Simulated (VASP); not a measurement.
# BaP3 (C2/m) in VASP: single point with r2SCAN

Aim: the single point of BaP3 with r2SCAN.

Program: VASP 6.6.1. These are calculated values, not measurements. Logs are shortened: lines on timing, memory, paths and dates and some standing lists are left out, and cuts for length are marked.

## Step 1: The cell of the first run

Symmetry: C2/m, No. 12, monoclinic system. Conventional cell: a = 11.754 Å, b = 7.704 Å, c = 4.783 Å, α = 90.00°, β = 112.44°, γ = 90.00°. Within 4.4 Å of Ba (site symmetry m) lie 12 P at 3.24 to 4.14 Å and 3 Ba at 4.04 to 4.34 Å. Within 2.9 Å of P (site symmetry m) lie 3 P at 2.18 to 2.23 Å. P (site symmetry 1) has 2 P at 2.18 to 2.19 Å within 2.9 Å.

## Step 2: Single point, r2SCAN

Input file POSCAR:

```
BaP3
1.0
    5.8769414748     -3.8521859969     -0.0011617354
    5.8769414748      3.8521859969     -0.0011617354
   -1.8248053413      0.0000000000      4.4213967317
Ba P
2 6
Direct
    0.8265130714      0.8265130714      0.6860241329
    0.1734869286      0.1734869286      0.3139758671
    0.5911093224      0.5911093224      0.9772537409
    0.4088906776      0.4088906776      0.0227462591
    0.1846393904      0.6492590827      0.2915433569
    0.3507409173      0.8153606096      0.7084566431
    0.8153606096      0.3507409173      0.7084566431
    0.6492590827      0.1846393904      0.2915433569
```

Input file INCAR.step1:

```
ALGO = Normal
EDIFF = 1E-4
ENCUT = 520
GGA = PE
ISMEAR = 0
LASPH = True
LCHARG = False
LREAL = False
LWAVE = True
NBANDS = 35
NELM = 100
PREC = Accurate
SIGMA = 0.02
```

Input file INCAR.step2:

```
ALGO = Normal
EDIFF = 1E-6
ENCUT = 520
ISIF = 2
ISMEAR = 0
ISTART = 1
LASPH = True
LCHARG = True
LELF = True
LMIXTAU = True
LREAL = False
LVHAR = True
LWAVE = False
METAGGA = R2SCAN
NBANDS = 35
NELM = 100
PREC = Accurate
SIGMA = 0.02
```

Input file KPOINTS:

```
k-points
0
Gamma
  4 4 6
```

Potentials or basis: VASP PAW PBE potentials, release 64 (Ba_sv, P).

Run with:

```sh
$ cat potpaw_PBE.64/Ba_sv/POTCAR potpaw_PBE.64/P/POTCAR > POTCAR
$ cp INCAR.step1 INCAR
$ mpirun -np 1 vasp_std > vasp.out
$ cp INCAR.step2 INCAR
$ mpirun -np 1 vasp_std > vasp.out
```

OUTCAR:

```text
EDIFF = 1E-6
   ENCUT = 520
   ISIF = 2
   ISMEAR = 0
   ISTART = 1
   LASPH = True
   LREAL = False
   METAGGA = R2SCAN
   NELM = 100
   PREC = Accurate

 ion  position               nearest neighbor table
   1  0.827  0.827  0.686-   5 3.24   8 3.24   5 3.38   8 3.38   7 3.41   6 3.41   3 3.46   3 3.54
                             6 3.62   7 3.62   2 4.04   2 4.34   2 4.34
   2  0.173  0.173  0.314-   6 3.24   7 3.24   6 3.38   7 3.38   5 3.41   8 3.41   4 3.46   4 3.54
                             5 3.62   8 3.62   1 4.04   1 4.34   1 4.34
   3  0.591  0.591  0.977-   6 2.18   7 2.18   4 2.23   1 3.46   1 3.54
   4  0.409  0.409  0.023-   5 2.18   8 2.18   3 2.23   2 3.46   2 3.54
   5  0.185  0.649  0.292-   4 2.18   6 2.19   1 3.24   1 3.38   2 3.41   2 3.62
   6  0.351  0.815  0.708-   3 2.18   5 2.19   2 3.24   2 3.38   1 3.41   1 3.62
   7  0.815  0.351  0.708-   3 2.18   8 2.19   2 3.24   2 3.38   1 3.41   1 3.62
   8  0.649  0.185  0.292-   4 2.18   7 2.19   1 3.24   1 3.38   2 3.41   2 3.62

  LATTYP: Found a base centered monoclinic cell.
 ALAT       =    11.7538831792
 B/A-ratio  =     0.6554746101
 C/A-ratio  =     0.4069433503
 COS(beta)  =    -0.3816885820

  Lattice vectors:

 A1 = (   5.8769414748,  -3.8521859969,  -0.0011617354)
 A2 = (   5.8769414748,   3.8521859969,  -0.0011617354)
 A3 = (  -1.8248053413,   0.0000000000,   4.4213967317)

Analysis of symmetry for initial positions (statically):
=====================================================================
 Subroutine PRICEL returns:
 Original cell was already a primitive cell.

 Routine SETGRP: Setting up the symmetry group for a
 base centered monoclinic supercell.

 Subroutine GETGRP returns: Found  4 space group operations
 (whereof  4 operations were pure point group operations)
 out of a pool of  4 trial point group operations.

The static configuration has the point symmetry C_2h.

Analysis of symmetry for dynamics (positions and initial velocities):
=====================================================================
 Subroutine PRICEL returns:
 Original cell was already a primitive cell.

 Routine SETGRP: Setting up the symmetry group for a
 base centered monoclinic supercell.

 Subroutine GETGRP returns: Found  4 space group operations
 (whereof  4 operations were pure point group operations)
 out of a pool of  4 trial point group operations.

The dynamic configuration has the point symmetry C_2h.
[... 115 lines left out ...]
   IBRION =     -1    ionic relax: 0-MD 1-quasi-New 2-CG
   NFREE  =      0    steps in history (QN), initial steepest desc. (CG)
   ISIF   =      2    stress and relaxation
   ISYM   =      2    0-nonsym 1-usesym 2-fastsym
   POTIM  = 0.5000    time-step for ionic-motion
   TEBEG  =    0.0;   TEEND  =   0.0 temperature during run
   PSTRESS=    0.0 pullay stress
   NELECT =      50.0000    total number of electrons
   NUPDOWN=      -1.0000    fix difference up-down
   EMIN   =  10.00;   EMAX   =-10.00  energy-range for DOS
   EFERMI =   0.00;   METHOD = LEGACY
   ISMEAR =     0;   SIGMA  =   0.02  broadening in eV -4-tet -1-fermi 0-gaus
   EFERMI_NEDOS =   21; number of points for ismear=-14 and -15
   IALGO  =     38    algorithm
   IMIX   =      4    mixing-type and parameters
     AMIX     =   0.40;   BMIX     =  1.00
     AMIX_MAG =   1.60;   BMIX_MAG =  1.00
  volume/ion in A,a.u.               =      25.02       168.86
  Fermi-wavevector in a.u.,A,eV,Ry     =   1.031005  1.948316 14.462592  1.062971
  Thomas-Fermi vector in A             =   2.165131
   LORBIT       =      0    0 simple, 1 ext, 2 COOP (PROOUT), +10 PAW based schemes
   METAGGA = R2SCAN    functional components
   LHFCALC =     F    Hartree Fock is set to
   AEXX    =    0.0000 exact exchange contribution
   IVDW    =     0    specifies the selected vdW correction
   LEPSILON=     F    determine dielectric tensor
   LRPA    =     F    only Hartree local field effects (RPA)
 non-spin polarized calculation
 Gauss-broadening in eV      SIGMA  =   0.02
  energy-cutoff  :      520.00
  volume of cell :      200.18
 maximum number of plane-waves:      5411
 NGX is ok and might be reduce to    54
   NGX = 27   NGY = 27   NGZ = 17

 number of electron      50.0000000 magnetization

 Free energy of the ion-electron system (eV)
  ---------------------------------------------------
  ext. energy  EPLUGINS =         0.00000000
  ---------------------------------------------------
  free energy    TOTEN  =      -113.25539427 eV

  energy without entropy =     -113.25539427  energy(sigma->0) =     -113.25539427

 E-fermi :   4.2513     XC(G=0):  -9.7245

 val. band max:        4.1576094668   @ k =   0.0000   0.0000   0.5000
 cond. band min:       4.9692791436   @ k =   0.0000   0.0000   0.0000
 fundamental gap:      0.8116696768
 Fermi energy:         4.2512561472

 k-point     1 :       0.0000    0.0000    0.0000
  band No.  band energies     occupation
      1     -24.2736      2.00000
      2     -24.2234      2.00000
      3     -10.3633      2.00000
      4      -9.3308      2.00000
      5      -9.3020      2.00000
      6      -9.1995      2.00000
[... 901 lines left out ...]
     34       8.7239      0.00000
     35       9.1714      0.00000

 [... further k-points ...]

------------------------ aborting loop because EDIFF is reached ----------------------------------------

  FORCE on cell =-STRESS in cart. coord.  units (eV):
  Direction    XX          YY          ZZ          XY          YZ          ZX
  --------------------------------------------------------------------------------------
  -------------------------------------------------------------------------------------
  Total        0.3228664      0.0965239      0.0417081      0.0000000      0.0000000     -0.1689299
  in kB        2.5841686      0.7725613      0.3338249      0.0000000      0.0000000     -1.3520863
  external PRESSURE =       1.2301849 kB  Pullay stress =       0.0000000 kB

 VOLUME and BASIS-vectors are now :
 -----------------------------------------------------------------------------
  energy-cutoff  :      520.00
  volume of cell :      200.18
      direct lattice vectors                 reciprocal lattice vectors
     5.876941475 -3.852185997 -0.001161735     0.085085209 -0.129796433  0.035116492
     5.876941475  3.852185997 -0.001161735     0.085085209  0.129796433  0.035116492
    -1.824805341  0.000000000  4.421396732     0.000044713  0.000000000  0.226191327

 POSITION                                       TOTAL-FORCE (eV/Angst)
 -----------------------------------------------------------------------------------
      8.46288      0.00000      3.03126        -0.020557      0.000000     -0.007977
      1.46620      0.00000      1.38781         0.020557      0.000000      0.007977
      5.16453      0.00000      4.31945        -0.055454      0.000000     -0.069884
      4.76455      0.00000      0.09962         0.055454      0.000000      0.069884
      4.36876      1.78980      1.28806         0.067111     -0.088759      0.024366
      5.56031      1.78980      3.13101        -0.067111     -0.088759     -0.024366
      5.56031     -1.78980      3.13101        -0.067111      0.088759     -0.024366
      4.36876     -1.78980      1.28806         0.067111      0.088759      0.024366
 -----------------------------------------------------------------------------------
    total drift:                                0.000000      0.000000     -0.000000

  FREE ENERGIE OF THE ION-ELECTRON SYSTEM (eV)
  ---------------------------------------------------
  free  energy   TOTEN  =      -113.2553942737 eV

  energy  without entropy=     -113.2553942737  energy(sigma->0) =     -113.25539427
```

OUTCAR.step1:

```text
EDIFF = 1E-4
   ENCUT = 520
   GGA = PE
   ISMEAR = 0
[... 1162 lines left out ...]
      4.36876      1.78980      1.28806        -0.057569      0.093368     -0.037472
      5.56031      1.78980      3.13101         0.057569      0.093368      0.037472
      5.56031     -1.78980      3.13101         0.057569     -0.093368      0.037472
      4.36876     -1.78980      1.28806        -0.057569     -0.093368     -0.037472
 -----------------------------------------------------------------------------------
    total drift:                                0.000000      0.000000     -0.000000

  FREE ENERGIE OF THE ION-ELECTRON SYSTEM (eV)
  ---------------------------------------------------
  free  energy   TOTEN  =       -41.5915214111 eV

  energy  without entropy=      -41.5915214111  energy(sigma->0) =      -41.59152141
```

OSZICAR.step1:

```text
N       E                     dE             d eps       ncg     rms          rms(c)
DAV:   1     0.267504960678E+03    0.26750E+03   -0.21253E+04  2380   0.123E+03
DAV:   2    -0.222431867644E+02   -0.28975E+03   -0.27831E+03  3247   0.222E+02
DAV:   3    -0.415700014704E+02   -0.19327E+02   -0.19136E+02  3093   0.584E+01
DAV:   4    -0.420918479294E+02   -0.52185E+00   -0.52066E+00  3720   0.939E+00
DAV:   5    -0.420994901050E+02   -0.76422E-02   -0.76370E-02  3082   0.104E+00    0.125E+01
DAV:   6    -0.416352424254E+02    0.46425E+00   -0.86910E-01  3010   0.361E+00    0.756E+00
DAV:   7    -0.415910387630E+02    0.44204E-01   -0.59905E-01  3272   0.302E+00    0.150E+00
DAV:   8    -0.415891204678E+02    0.19183E-02   -0.55475E-02  2872   0.101E+00    0.609E-01
DAV:   9    -0.415910371521E+02   -0.19167E-02   -0.87784E-03  3080   0.437E-01    0.133E-01
DAV:  10    -0.415912808342E+02   -0.24368E-03   -0.75747E-04  3272   0.102E-01    0.591E-02
DAV:  11    -0.415914646030E+02   -0.18377E-03   -0.11003E-04  1896   0.561E-02    0.276E-02
DAV:  12    -0.415915214111E+02   -0.56808E-04   -0.74705E-05  1704   0.489E-02
   1 F= -.41591521E+02 E0= -.41591521E+02  d E =-.456498E-23
```

Wall time 29 min (1 thread of Intel Xeon Platinum 8259CL at 2.50GHz (Skylake/Cascade Lake), shared host); peak memory 0.46 GiB.

Results:

```yaml
Free_energy: -113.2554 eV
Pressure: 0.1 GPa
Largest_force: 0.114 eV/Å
Band_gap_on_the_k_mesh: 0.81 eV (least direct gap 0.94 eV)
```

Forces on the atoms (eV/Å):
```
Ba  -0.021  0.000 -0.008
Ba   0.021  0.000  0.008
P   -0.055  0.000 -0.070
P    0.055  0.000  0.070
P    0.067 -0.089  0.024
P   -0.067 -0.089 -0.024
P   -0.067  0.089 -0.024
P    0.067  0.089  0.024
```

Caveat: the PAW data sets were made with another functional, which shifts forces and pressure a little; spin-orbit coupling is left out, which moves the levels of the heavy elements. A k mesh can miss the band edges.
